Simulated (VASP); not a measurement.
# In2Bi: the relaxed cell at several levels

How close do the usual functionals, with and without dispersion, come to the cell of In2Bi? The levels: LDA, PBEsol, r2SCAN, r2SCAN + rVV10, AM05, PBEsol + D3(BJ) and r2SCAN + D4. LASPH is on for some levels and off for others; the table marks which. The start is a cell from a database of measured crystal structures.

Calculated with VASP 6.6.1; LDA; plane waves and PAW (In_d, Bi_d), in the first sound run; inputs show where later runs differ.

**Measured values to reproduce.**

“Magnetization signature of topological surface states in a non-symmorphic superconductor” (2021, arxiv:2105.11850) reports for In2Bi, hexagonal, by single-crystal X-ray diffraction, Mo K-alpha (spherical stoichiometric single crystal, 0.3 mm diameter, 150 K): lattice constant a (a of primitive hexagonal cell) 5.4728 ± 0.0008 Å [measured at 150 K; strong X-ray absorption in a crystal too large for full data collection]; lattice constant c (c of primitive hexagonal cell) 6.5333 ± 0.0012 Å [measured at 150 K; strong X-ray absorption in a crystal too large for full data collection].

Most raw output is cut from this account.

## 1. The structure

Before any relaxation, the start is as follows. The structure is hexagonal, space group P6_3/mmc (No. 194). Conventional cell: a = 5.476 Å, b = 5.476 Å, c = 6.540 Å, α = 90.00°, β = 90.00°, γ = 120.00°. In has 8 In at 3.27 to 3.56 Å and 6 Bi at 3.56 Å nearest. In has 5 Bi at 3.16 to 3.27 Å and 6 In at 3.56 Å nearest. Nearest to Bi lie 11 In at 3.16 to 3.56 Å. Farther neighbours are not listed.

Structure file:

```xyz
6
Lattice="5.4760 0.0000 0.0000 -2.7380 4.7424 0.0000 0.0000 0.0000 6.5400" Properties=species:S:1:pos:R:3 pbc="T T T"
In    0.0000    0.0000    0.0000
In    0.0000    0.0000    3.2700
In    0.0000    3.1616    4.9050
In    2.7380    1.5808    1.6350
Bi    0.0000    3.1616    1.6350
Bi    2.7380    1.5808    4.9050
```

## 2. Relaxation with LDA

Properties are meant for the cell that this level of theory prefers, so cell and atoms are relaxed first (ISIF = 3) until forces and stress are small; EDIFFG sets the threshold. LDA, the lowest rung, knows the local density alone.

INCAR

```
SYSTEM = In2Bi
PREC = Accurate
ENCUT = 520
EDIFF = 1E-06
NELM = 100
ISMEAR = -1
SIGMA = 0.05
LREAL = .FALSE.
ALGO = Normal
GGA = CA
NBANDS = 50
LORBIT = 11
LWAVE = .FALSE.
LCHARG = .FALSE.
KPAR = 4
IBRION = 2
NSW = 60
ISIF = 3
EDIFFG = -0.01
```

POSCAR

```
In2Bi
1.0
    5.4760000000      0.0000000000      0.0000000000
   -2.7380000000      4.7423551111      0.0000000000
    0.0000000000      0.0000000000      6.5400000000
In Bi
4 2
Direct
    0.0000000000      0.0000000000      0.0000000000
    0.0000000000      0.0000000000      0.5000000000
    0.3333333333      0.6666666667      0.7500000000
    0.6666666667      0.3333333333      0.2500000000
    0.3333333333      0.6666666667      0.2500000000
    0.6666666667      0.3333333333      0.7500000000
```

KPOINTS

```
Automatic mesh
0
Gamma
5 5 4
0 0 0
```

Potentials, in the order of the species: In_d and Bi_d (PBE family, release 64).

Run with:

```bash
mpirun -np 4 vasp_std
```

Elapsed: 97 s, on 4 MPI ranks of AMD EPYC 9R45, shared host; peak memory 1.1 GiB.

The k-mesh is coarse for a metal. The PAW data sets were made with PBE, though LDA sets exist; this is a small mismatch. The run keeps the 24 symmetry operations of its start, so it cannot find a distortion of lower symmetry.

Step by step:

| step | energy less that of the first step (eV) | largest force (eV/Å) | pressure (GPa) | volume (Å³) |
| --- | --- | --- | --- | --- |
| 1 | 0.0000 | 0.0000 | -2.27 | 169.84 |
| 2 | -0.1252 | 0.0000 | 0.60 | 160.09 |
| 3 | -0.1254 | 0.0000 | 0.49 | 160.40 |
| 4 | -0.1328 | 0.0000 | 0.10 | 161.73 |
| 5 | -0.1329 | 0.0000 | 0.08 | 161.86 |
| 6 | -0.1329 | 0.0000 | 0.08 | 161.89 |
| 7 | -0.1329 | 0.0000 | -0.02 | 162.18 |

| conventional cell, symmetrised | before | after | change |
| --- | --- | --- | --- |
| a (Å) | 5.476 | 5.310 | -3.0 % |
| b (Å) | 5.476 | 5.310 | -3.0 % |
| c (Å) | 6.540 | 6.642 | +1.6 % |
| volume (Å³/atom) | 28.31 | 27.03 | -4.5 % |

Final coordinates:

```
In Bi
1.0
     5.30991    0.00000    0.00000
    -2.65496    4.59852    0.00000
     0.00000    0.00000    6.64197
In Bi
4 2
Cartesian
  0.0000 0.0000 0.0000
  0.0000 0.0000 3.3210
  0.0000 3.0657 4.9815
  2.6550 1.5328 1.6605
  0.0000 3.0657 1.6605
  2.6550 1.5328 4.9815
```

Numbers from this step:

- electrons: 82
- bands: 50
- irreducible k-points: 15
- symmetry operations: 24
- free energy (TOTEN): -22.23 eV
- energy at zero smearing: -22.22 eV
- Fermi energy: 7.689 eV
- pressure: -0.01577 GPa
- metallic: yes
- SCF cycles over all ionic steps: 51

It ends with forces that vanish by symmetry and a pressure of -0.02 GPa. The volume lies -4.5 % from that of the database's start, which holds the thermal and zero-point expansion of its experiment. LDA is known to overbind. The conventional cell has a = 5.310 and c = 6.642 Å.

## 3. Relaxation with PBEsol

This step: PBEsol; plane waves and PAW (In_d, Bi_d) (VASP 6.6.1).

PBEsol restores the gradient expansion of exchange and is tuned for the cells of solids.

INCAR: that of step 2 with these lines changed.

```diff
@@ -9,3 +9,3 @@
 ALGO = Normal
-GGA = CA
+GGA = PS
 NBANDS = 50
```

POSCAR is that of step 2.

KPOINTS is that of step 2.

Run with:

```bash
mpirun -np 4 vasp_std
```

Wall time 82 s (4 MPI ranks); peak memory 1.3 GiB; 5.4 min of CPU time.

The PAW data sets were made with PBE, which is usual practice but a small mismatch for other functionals.

Relaxation path:

| step | energy less that of the first step (eV) | largest force (eV/Å) | pressure (GPa) | volume (Å³) |
| --- | --- | --- | --- | --- |
| 1 | 0.0000 | 0.0000 | -0.85 | 169.84 |
| 2 | -0.0763 | 0.0000 | 0.22 | 166.10 |
| 3 | -0.0789 | 0.0000 | 0.47 | 165.36 |
| 4 | -0.0789 | 0.0000 | 0.50 | 165.27 |
| 5 | -0.0825 | 0.0000 | -0.01 | 167.15 |

| conventional cell, symmetrised | before | after | change |
| --- | --- | --- | --- |
| a (Å) | 5.476 | 5.359 | -2.1 % |
| b (Å) | 5.476 | 5.359 | -2.1 % |
| c (Å) | 6.540 | 6.719 | +2.7 % |
| volume (Å³/atom) | 28.31 | 27.86 | -1.6 % |

Final coordinates:

```cif
data_structure
_symmetry_space_group_name_H-M 'P 1'
_symmetry_Int_Tables_number 1
_cell_length_a 5.3594
_cell_length_b 5.3594
_cell_length_c 6.7195
_cell_angle_alpha 90.000
_cell_angle_beta 90.000
_cell_angle_gamma 120.000
_cell_volume 167.15
loop_
_atom_site_label
_atom_site_type_symbol
_atom_site_fract_x
_atom_site_fract_y
_atom_site_fract_z
_atom_site_occupancy
In1 In 0.00000 0.00000 0.00000 1
In2 In 0.00000 0.00000 0.50000 1
In3 In 0.33333 0.66667 0.75000 1
In4 In 0.66667 0.33333 0.25000 1
Bi5 Bi 0.33333 0.66667 0.25000 1
Bi6 Bi 0.66667 0.33333 0.75000 1
```

This step gave:

| Quantity | Value |
| --- | --- |
| free energy (TOTEN) | -20.59 eV |
| energy at zero smearing | -20.59 eV |
| Fermi energy | 7.478 eV |
| pressure | -0.008581 GPa |
| SCF cycles over all ionic steps | 43 |

It ends at 27.86 Å³/atom, -1.6 % from the start, with -0.01 GPa left. The conventional cell has a = 5.359 and c = 6.719 Å.

## 4. Relaxation with r2SCAN

This step: r2SCAN; plane waves and PAW (In_d, Bi_d) (VASP 6.6.1).

r2SCAN adds the kinetic-energy density, costs more than a GGA and is run with LASPH.

INCAR: that of step 3 with these lines changed.

```diff
@@ -9,3 +9,4 @@
 ALGO = Normal
-GGA = PS
+METAGGA = R2SCAN
+LASPH = .TRUE.
 NBANDS = 50
```

POSCAR is that of step 3.

KPOINTS is that of step 3.

Run with:

```bash
mpirun -np 4 vasp_std
```

Run time: 5.9 min. Hardware: 4 MPI ranks; peak memory 1.4 GiB; 24 min of CPU time.

The steps of the relaxation:

| step | energy less that of the first step (eV) | largest force (eV/Å) | pressure (GPa) | volume (Å³) |
| --- | --- | --- | --- | --- |
| 1 | 0.0000 | 0.0000 | 0.93 | 169.84 |
| 2 | -0.0722 | 0.0000 | -0.10 | 173.85 |
| 3 | -0.0782 | 0.0000 | -0.40 | 175.43 |
| 4 | -0.0808 | 0.0000 | 0.07 | 173.64 |
| 5 | -0.0809 | 0.0000 | -0.02 | 173.96 |

| conventional cell, symmetrised | before | after | change |
| --- | --- | --- | --- |
| a (Å) | 5.476 | 5.428 | -0.9 % |
| b (Å) | 5.476 | 5.428 | -0.9 % |
| c (Å) | 6.540 | 6.817 | +4.2 % |
| volume (Å³/atom) | 28.31 | 28.99 | +2.4 % |

Final coordinates:

```xyz
6
Lattice="5.4283 0.0000 0.0000 -2.7141 4.7010 0.0000 0.0000 0.0000 6.8171" Properties=species:S:1:pos:R:3 pbc="T T T"
In    0.0000    0.0000    0.0000
In    0.0000    0.0000    3.4086
In    0.0000    3.1340    5.1128
In    2.7141    1.5670    1.7043
Bi    0.0000    3.1340    1.7043
Bi    2.7141    1.5670    5.1128
```

It ends at 28.99 Å³/atom, +2.4 % from the start, with -0.02 GPa left. The conventional cell has a = 5.428 and c = 6.817 Å.

## 5. Relaxation with r2SCAN + rVV10

This step: r2SCAN with rVV10; plane waves and PAW (In_d, Bi_d) (VASP 6.6.1).

LUSE_VDW switches on a nonlocal correlation term for dispersion.

INCAR: that of step 4 with these lines changed.

```diff
@@ -10,2 +10,6 @@
 METAGGA = R2SCAN
+LUSE_VDW = .TRUE.
+IVDW_NL = 2
+BPARAM = 11.95
+CPARAM = 0.0093
 LASPH = .TRUE.
```

POSCAR is that of step 4.

KPOINTS is that of step 4.

Run with:

```bash
mpirun -np 4 vasp_std
```

Run time: 14 min. Hardware: 4 MPI ranks; peak memory 2.6 GiB; 53 min of CPU time.

Step by step:

| step | energy less that of the first step (eV) | largest force (eV/Å) | pressure (GPa) | volume (Å³) |
| --- | --- | --- | --- | --- |
| 1 | 0.0000 | 0.0000 | -0.16 | 169.84 |
| 2 | -0.0615 | 0.0000 | 0.28 | 169.07 |
| 3 | -0.0663 | 0.0000 | 0.44 | 168.79 |
| 4 | -0.0663 | 0.0000 | 0.46 | 168.76 |
| 5 | -0.0685 | 0.0000 | -0.11 | 170.85 |
| 6 | -0.0686 | 0.0000 | 0.01 | 170.38 |

| conventional cell, symmetrised | before | after | change |
| --- | --- | --- | --- |
| a (Å) | 5.476 | 5.397 | -1.5 % |
| b (Å) | 5.476 | 5.397 | -1.5 % |
| c (Å) | 6.540 | 6.755 | +3.3 % |
| volume (Å³/atom) | 28.31 | 28.40 | +0.3 % |

The relaxed structure:

```
In Bi
1.0
     5.39658    0.00000    0.00000
    -2.69829    4.67357    0.00000
     0.00000    0.00000    6.75526
In Bi
4 2
Direct
  0.00000 0.00000 0.00000
  0.00000 0.00000 0.50000
  0.33333 0.66667 0.75000
  0.66667 0.33333 0.25000
  0.33333 0.66667 0.25000
  0.66667 0.33333 0.75000
```

It ends at 28.40 Å³/atom, +0.3 % from the start, with 0.01 GPa left. The conventional cell has a = 5.397 and c = 6.755 Å. Against plain r2SCAN, the dispersion term moves a by -0.6 % and c by -0.9 %.

## 6. Relaxation with AM05

This step: AM05; plane waves and PAW (In_d, Bi_d) (VASP 6.6.1).

AM05 is built from the electron gas and the surface model, and does well on lattice constants.

INCAR: that of step 5 with these lines changed.

```diff
@@ -9,8 +9,3 @@
 ALGO = Normal
-METAGGA = R2SCAN
-LUSE_VDW = .TRUE.
-IVDW_NL = 2
-BPARAM = 11.95
-CPARAM = 0.0093
-LASPH = .TRUE.
+GGA = AM
 NBANDS = 50
```

POSCAR is that of step 5.

KPOINTS is that of step 5.

Run with:

```bash
mpirun -np 4 vasp_std
```

Wall time 2.1 min (4 MPI ranks); peak memory 1.3 GiB.

It ends at 27.95 Å³/atom, -1.3 % from the start, with -0.01 GPa left. The conventional cell has a = 5.365 and c = 6.727 Å.

## 7. Relaxation with PBEsol + D3(BJ)

This step: PBEsol with D3(BJ); plane waves and PAW (In_d, Bi_d) (VASP 6.6.1).

A dispersion term adds the long-range attraction that semilocal functionals lack. D3 with Becke-Johnson damping keeps a finite attraction at short range.

INCAR: that of step 6 with these lines changed.

```diff
@@ -9,3 +9,4 @@
 ALGO = Normal
-GGA = AM
+GGA = PS
+IVDW = 12
 NBANDS = 50
```

POSCAR is that of step 6.

KPOINTS is that of step 6.

Run with:

```bash
mpirun -np 4 vasp_std
```

It took 2.1 min on 4 MPI ranks; peak memory 1.4 GiB.

Dispersion corrections of this kind ignore metallic screening and tend to overbind metals.

It ends at 26.48 Å³/atom, -6.5 % from the start, with -0.03 GPa left. The conventional cell has a = 5.280 and c = 6.580 Å. Against plain PBEsol, the dispersion term moves a by -1.5 % and c by -2.1 %.

## 8. Relaxation with r2SCAN + D4

This step: r2SCAN with D4; plane waves and PAW (In_d, Bi_d) (VASP 6.6.1).

D4 lets the coefficients depend on atomic charges too.

INCAR: that of step 7 with these lines changed.

```diff
@@ -9,4 +9,9 @@
 ALGO = Normal
-GGA = PS
-IVDW = 12
+METAGGA = R2SCAN
+IVDW = 13
+VDW_S6 = 1
+VDW_S8 = 0.6018749
+VDW_A1 = 0.51559235
+VDW_A2 = 5.77342911
+LASPH = .TRUE.
 NBANDS = 50
```

POSCAR is that of step 7.

KPOINTS is that of step 7.

Run with:

```bash
mpirun -np 4 vasp_std
```

The job ended after 4.6 min (4 MPI ranks; peak memory 1.4 GiB; 17 min of CPU time).

It ends at 28.52 Å³/atom, +0.7 % from the start, with -0.01 GPa left. The conventional cell has a = 5.405 and c = 6.763 Å. Against plain r2SCAN, the dispersion term moves a by -0.4 % and c by -0.8 %.

## 9. The cells as a table

This step: relaxed cells at several levels; plane waves and PAW (VASP 6.6.1).

No new run; the numbers come from the runs before.

Lengths are those of the conventional cell; cost is the wall time of each run, as given at its step, times its ranks, without the set-up around it; LASPH differs between rows, which moves results and costs too. Results by level, by row:

| level | volume (Å³/atom) | change from the start (%) | a (Å) | c (Å) | cost (core minutes) | LASPH |
| --- | --- | --- | --- | --- | --- | --- |
| LDA | 27.03 | -4.5 | 5.31 | 6.642 | 6.47 | off |
| PBEsol | 27.86 | -1.6 | 5.359 | 6.719 | 5.47 | off |
| r2SCAN | 28.99 | 2.4 | 5.428 | 6.817 | 23.7 | on |
| r2SCAN + rVV10 | 28.4 | 0.3 | 5.397 | 6.755 | 57.7 | on |
| AM05 | 27.95 | -1.3 | 5.365 | 6.727 | 8.53 | off |
| PBEsol + D3(BJ) | 26.48 | -6.5 | 5.28 | 6.58 | 8.21 | off |
| r2SCAN + D4 | 28.52 | 0.7 | 5.405 | 6.763 | 18.5 | on |

## 10. Outcome

```yaml
volume_lda: 27.03 Å³/atom
volume_pbesol: 27.86 Å³/atom
volume_r2scan: 28.99 Å³/atom
volume_r2scan_rvv10: 28.40 Å³/atom
volume_am05: 27.95 Å³/atom
volume_pbesol_d3_bj: 26.48 Å³/atom
volume_r2scan_d4: 28.52 Å³/atom
```

What this shows: For In2Bi the levels give volumes between 26.48 Å³/atom (PBEsol + D3(BJ)) and 28.99 Å³/atom (r2SCAN), a spread of 9.5 %, while the cost of the finished runs spans a factor of 11. No level comes within 1 % of experiment on every length. Thermal and zero-point expansion, often some tenths of a per cent in length, bear on this order: with the measured lengths lowered by an assumed 0.4 % the nearest becomes LDA. The costs hold the number of ionic steps as well as the price of the functional. Adding rVV10 to r2SCAN changes the volume by -2.1 % (a by -0.6 % and c by -0.9 %). Adding D3(BJ) to PBEsol changes the volume by -4.9 % (a by -1.5 % and c by -2.1 %). Adding D4 to r2SCAN changes the volume by -1.6 % (a by -0.4 % and c by -0.8 %). Pairwise corrections of the D and TS kind ignore the screening in a metal, so they may overbind here. Within 0.02 Å all end in space group P6_3/mmc; the runs can't lower the symmetry of the start. The k-sampling is coarse for a metal, so the Fermi level, pressures and the shape of the cell carry errors. Spin-orbit coupling is left out. LASPH is on for some levels and off for others, so differences between them are not the functional's alone. Each is a single relaxation on the plane waves of the start cell, so larger changes of volume carry a basis-set error that was not tested here.

Computed beside measured:

| quantity | measured | LDA | PBEsol | r2SCAN | r2SCAN + rVV10 | AM05 | PBEsol + D3(BJ) | r2SCAN + D4 |
| --- | --- | --- | --- | --- | --- | --- | --- | --- |
| lattice constant a (Å) | 5.4728 | 5.310 (-3.0 %) | 5.359 (-2.1 %) | 5.428 (-0.8 %) | 5.397 (-1.4 %) | 5.365 (-2.0 %) | 5.280 (-3.5 %) | 5.405 (-1.2 %) |
| lattice constant c (Å) | 6.5333 | 6.642 (+1.7 %) | 6.719 (+2.8 %) | 6.817 (+4.3 %) | 6.755 (+3.4 %) | 6.727 (+3.0 %) | 6.580 (+0.7 %) | 6.763 (+3.5 %) |

Measured values from arxiv:2105.11850 (2021).

Verdict: For the lattice constant a, of the levels listed nearest comes r2SCAN (-0.8 %, fair agreement) and farthest PBEsol + D3(BJ) (-3.5 %, a clear miss). For the lattice constant c, of the levels listed nearest comes PBEsol + D3(BJ) (+0.7 %, good agreement) and farthest r2SCAN (+4.3 %, a clear miss). The grades are ours: good and fair within 0.7 and 1.5 % for the lattice constant a and 0.8 and 2 % for the lattice constant c. For lattice constants the calculation has a static lattice, without zero-point motion or thermal expansion (measured at up to 150 K).

[Lines on the potential files, build, host, timing and source positions are cut from VASP's logs without a mark.]

[Logs are printed without paths, hosts, clocks, repeated set-up lines and the standing remarks that a program may print on its own settings, such as how far it seeks lower states.]

[Hosts, paths, dates, database ids (printed as entryN), source tags and the programs' standing remarks are cut or masked in the printed files.]

[A measured line is paired with the nearest computed mode of its activity, which favours agreement.]

[In band tables of VASP the shares of atoms and orbitals are scaled to a sum of 1 inside the atoms' spheres.]
